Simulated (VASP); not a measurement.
# TiRu (Pm-3m) in VASP: electric field gradients with LDA

Aim: the electric field gradients of TiRu with LDA.

Everything below comes from runs of VASP 6.6.1. Logs are shortened: lines on timing, memory, paths and dates and some standing lists are left out, and cuts for length are marked.

### Step 1. The crystal as given

Symmetry: Pm-3m, No. 221, cubic system. Conventional cell: a = 3.067 Å, b = 3.067 Å, c = 3.067 Å, α = 90.00°, β = 90.00°, γ = 90.00°. Ti (site symmetry m-3m) has 8 Ru at 2.66 Å as nearest neighbours. Ru (site symmetry m-3m) has 8 Ti at 2.66 Å as nearest neighbours.

### Step 2. Electric field gradients, LDA

INCAR reads:

```
SYSTEM = TiRu
ALGO = Normal
EDIFF = 1E-8
ENCUT = 520
GGA = CA
ISIF = 2
ISMEAR = -1
LASPH = .TRUE.
LCHARG = .FALSE.
LEFG = .TRUE.
LREAL = .FALSE.
LWAVE = .FALSE.
NBANDS = 20
NELM = 100
PREC = Accurate
SIGMA = 0.08
```

KPOINTS reads:

```
k-points
0
G
  13 13 13
  0 0 0
```

POSCAR reads:

```
TiRu
1.0
    3.0670000000      0.0000000000      0.0000000000
    0.0000000000      3.0670000000      0.0000000000
    0.0000000000      0.0000000000      3.0670000000
Ti Ru
1 1
Direct
    0.5000000000      0.5000000000      0.5000000000
    0.0000000000      0.0000000000      0.0000000000
```

Potentials or basis: VASP PAW LDA potentials, release 64 (Ti_sv, Ru_pv).

The run is started by

```sh
> cat potpaw_LDA.64/Ti_sv/POTCAR potpaw_LDA.64/Ru_pv/POTCAR > POTCAR
> mpirun -np 1 vasp_std > vasp.out
```

OUTCAR:

```text
SYSTEM = TiRu
   EDIFF = 1E-8
   ENCUT = 520
   GGA = CA
   ISIF = 2
   ISMEAR = -1
   LASPH = .TRUE.
   LREAL = .FALSE.
   NELM = 100
   PREC = Accurate

 ion  position               nearest neighbor table
   1  0.500  0.500  0.500-   2 2.66   2 2.66   2 2.66   2 2.66   2 2.66   2 2.66   2 2.66   2 2.66

   2  0.000  0.000  0.000-   1 2.66   1 2.66   1 2.66   1 2.66   1 2.66   1 2.66   1 2.66   1 2.66

  LATTYP: Found a simple cubic cell.
 ALAT       =     3.0670000000

  Lattice vectors:

 A1 = (   3.0670000000,   0.0000000000,   0.0000000000)
 A2 = (   0.0000000000,   3.0670000000,   0.0000000000)
 A3 = (   0.0000000000,   0.0000000000,   3.0670000000)

Analysis of symmetry for initial positions (statically):
=====================================================================
 Subroutine PRICEL returns:
 Original cell was already a primitive cell.

 Routine SETGRP: Setting up the symmetry group for a
 simple cubic supercell.

 Subroutine GETGRP returns: Found 48 space group operations
 (whereof 48 operations were pure point group operations)
 out of a pool of 48 trial point group operations.

The static configuration has the point symmetry O_h .

Analysis of symmetry for dynamics (positions and initial velocities):
=====================================================================
 Subroutine PRICEL returns:
 Original cell was already a primitive cell.

 Routine SETGRP: Setting up the symmetry group for a
 simple cubic supercell.

 Subroutine GETGRP returns: Found 48 space group operations
 (whereof 48 operations were pure point group operations)
 out of a pool of 48 trial point group operations.

The dynamic configuration has the point symmetry O_h .

 Subroutine INISYM returns: Found 48 space group operations
 (whereof 48 operations are pure point group operations),
 and found     1 'primitive' translations

----------------------------------------------------------------------------------------

                                     Primitive cell

  volume of cell :      28.8497

  direct lattice vectors                    reciprocal lattice vectors
     3.067000000  0.000000000  0.000000000     0.326051516  0.000000000  0.000000000
     0.000000000  3.067000000  0.000000000     0.000000000  0.326051516  0.000000000
[... 126 lines left out ...]
  ---------------------------------------------------
  ext. energy  EPLUGINS =         0.00000000
  ---------------------------------------------------
  free energy    TOTEN  =       -20.73928802 eV

  energy without entropy =      -20.72659392  energy(sigma->0) =      -20.73294097

 E-fermi :  11.0846     XC(G=0): -13.3709

 val. band max:       11.0716149447   @ k =   0.4615   0.1538   0.0000
 cond. band min:      11.0934323627   @ k =   0.4615   0.4615   0.0769
 fundamental gap:      0.0218174180
 Fermi energy:        11.0845902881

 k-point     1 :       0.0000    0.0000    0.0000
  band No.  band energies     occupation
      1     -45.4355      2.00000
      2     -31.4187      2.00000
      3     -31.4187      2.00000
      4     -31.4187      2.00000
      5     -21.9349      2.00000
      6     -21.9349      2.00000
[... 541 lines left out ...]
     19      15.7486      0.00000
     20      21.2214      0.00000

 [... further k-points ...]

------------------------ aborting loop because EDIFF is reached ----------------------------------------

  FORCE on cell =-STRESS in cart. coord.  units (eV):
  Direction    XX          YY          ZZ          XY          YZ          ZX
  --------------------------------------------------------------------------------------
  -------------------------------------------------------------------------------------
  Total       -1.7735996     -1.7735996     -1.7735996     -0.0000000     -0.0000000      0.0000000
  in kB      -98.4974156    -98.4974156    -98.4974156     -0.0000000     -0.0000000      0.0000000
  external PRESSURE =     -98.4974156 kB  Pullay stress =       0.0000000 kB

 VOLUME and BASIS-vectors are now :
 -----------------------------------------------------------------------------
  energy-cutoff  :      520.00
  volume of cell :       28.85
      direct lattice vectors                 reciprocal lattice vectors
     3.067000000  0.000000000  0.000000000     0.326051516  0.000000000  0.000000000
     0.000000000  3.067000000  0.000000000     0.000000000  0.326051516  0.000000000
     0.000000000  0.000000000  3.067000000     0.000000000  0.000000000  0.326051516

 POSITION                                       TOTAL-FORCE (eV/Angst)
 -----------------------------------------------------------------------------------
      1.53350      1.53350      1.53350         0.000000      0.000000      0.000000
      0.00000      0.00000      0.00000         0.000000      0.000000      0.000000
 -----------------------------------------------------------------------------------
    total drift:                                0.000000      0.000000     -0.000000

  FREE ENERGIE OF THE ION-ELECTRON SYSTEM (eV)
  ---------------------------------------------------
  free  energy   TOTEN  =       -20.7392880174 eV

  energy  without entropy=      -20.7265939185  energy(sigma->0) =      -20.73294097

 Electric field gradients (V/A^2)
---------------------------------------------------------------------
 ion       V_xx      V_yy      V_zz      V_xy      V_xz      V_yz
---------------------------------------------------------------------
   1       0.000     0.000    -0.000     0.000     0.000    -0.000
   2       0.000     0.000     0.000    -0.000    -0.000     0.000
---------------------------------------------------------------------

 Electric field gradients after diagonalization (V/A^2)
 (convention: |V_zz| > |V_xx| > |V_yy|)
----------------------------------------------------------------------
 ion       V_xx      V_yy      V_zz     asymmetry (V_yy - V_xx)/ V_zz
----------------------------------------------------------------------
   1      -0.000     0.000     0.000       1.359
   2       0.000     0.000     0.000      -0.211
----------------------------------------------------------------------

           NMR quadrupolar parameters

 Cq : quadrupolar parameter    Cq=e*Q*V_zz/h
 eta: asymmetry parameters     (V_yy - V_xx)/ V_zz
 Q  : nuclear electric quadrupole moment in mb (millibarn)
----------------------------------------------------------------------
 ion       Cq(MHz)       eta       Q (mb)
----------------------------------------------------------------------
   1       0.000       1.359       1.000
   2       0.000      -0.211       1.000
----------------------------------------------------------------------
```

Wall time 26 s (1 thread of AMD EPYC 9R45 (Zen 5), shared host); peak memory 0.13 GiB.

What came out:

```
Free energy            : -20.7393 eV
Pressure               : -9.8 GPa
Band gap on the k mesh : none (metal or under the smearing width)
```

Electric field gradients, principal values (V/Å²):
| atom | Vxx | Vyy | Vzz |
| --- | --- | --- | --- |
| 1 Ti | 0.000 | 0.000 | 0.000 |
| 2 Ru | 0.000 | 0.000 | 0.000 |
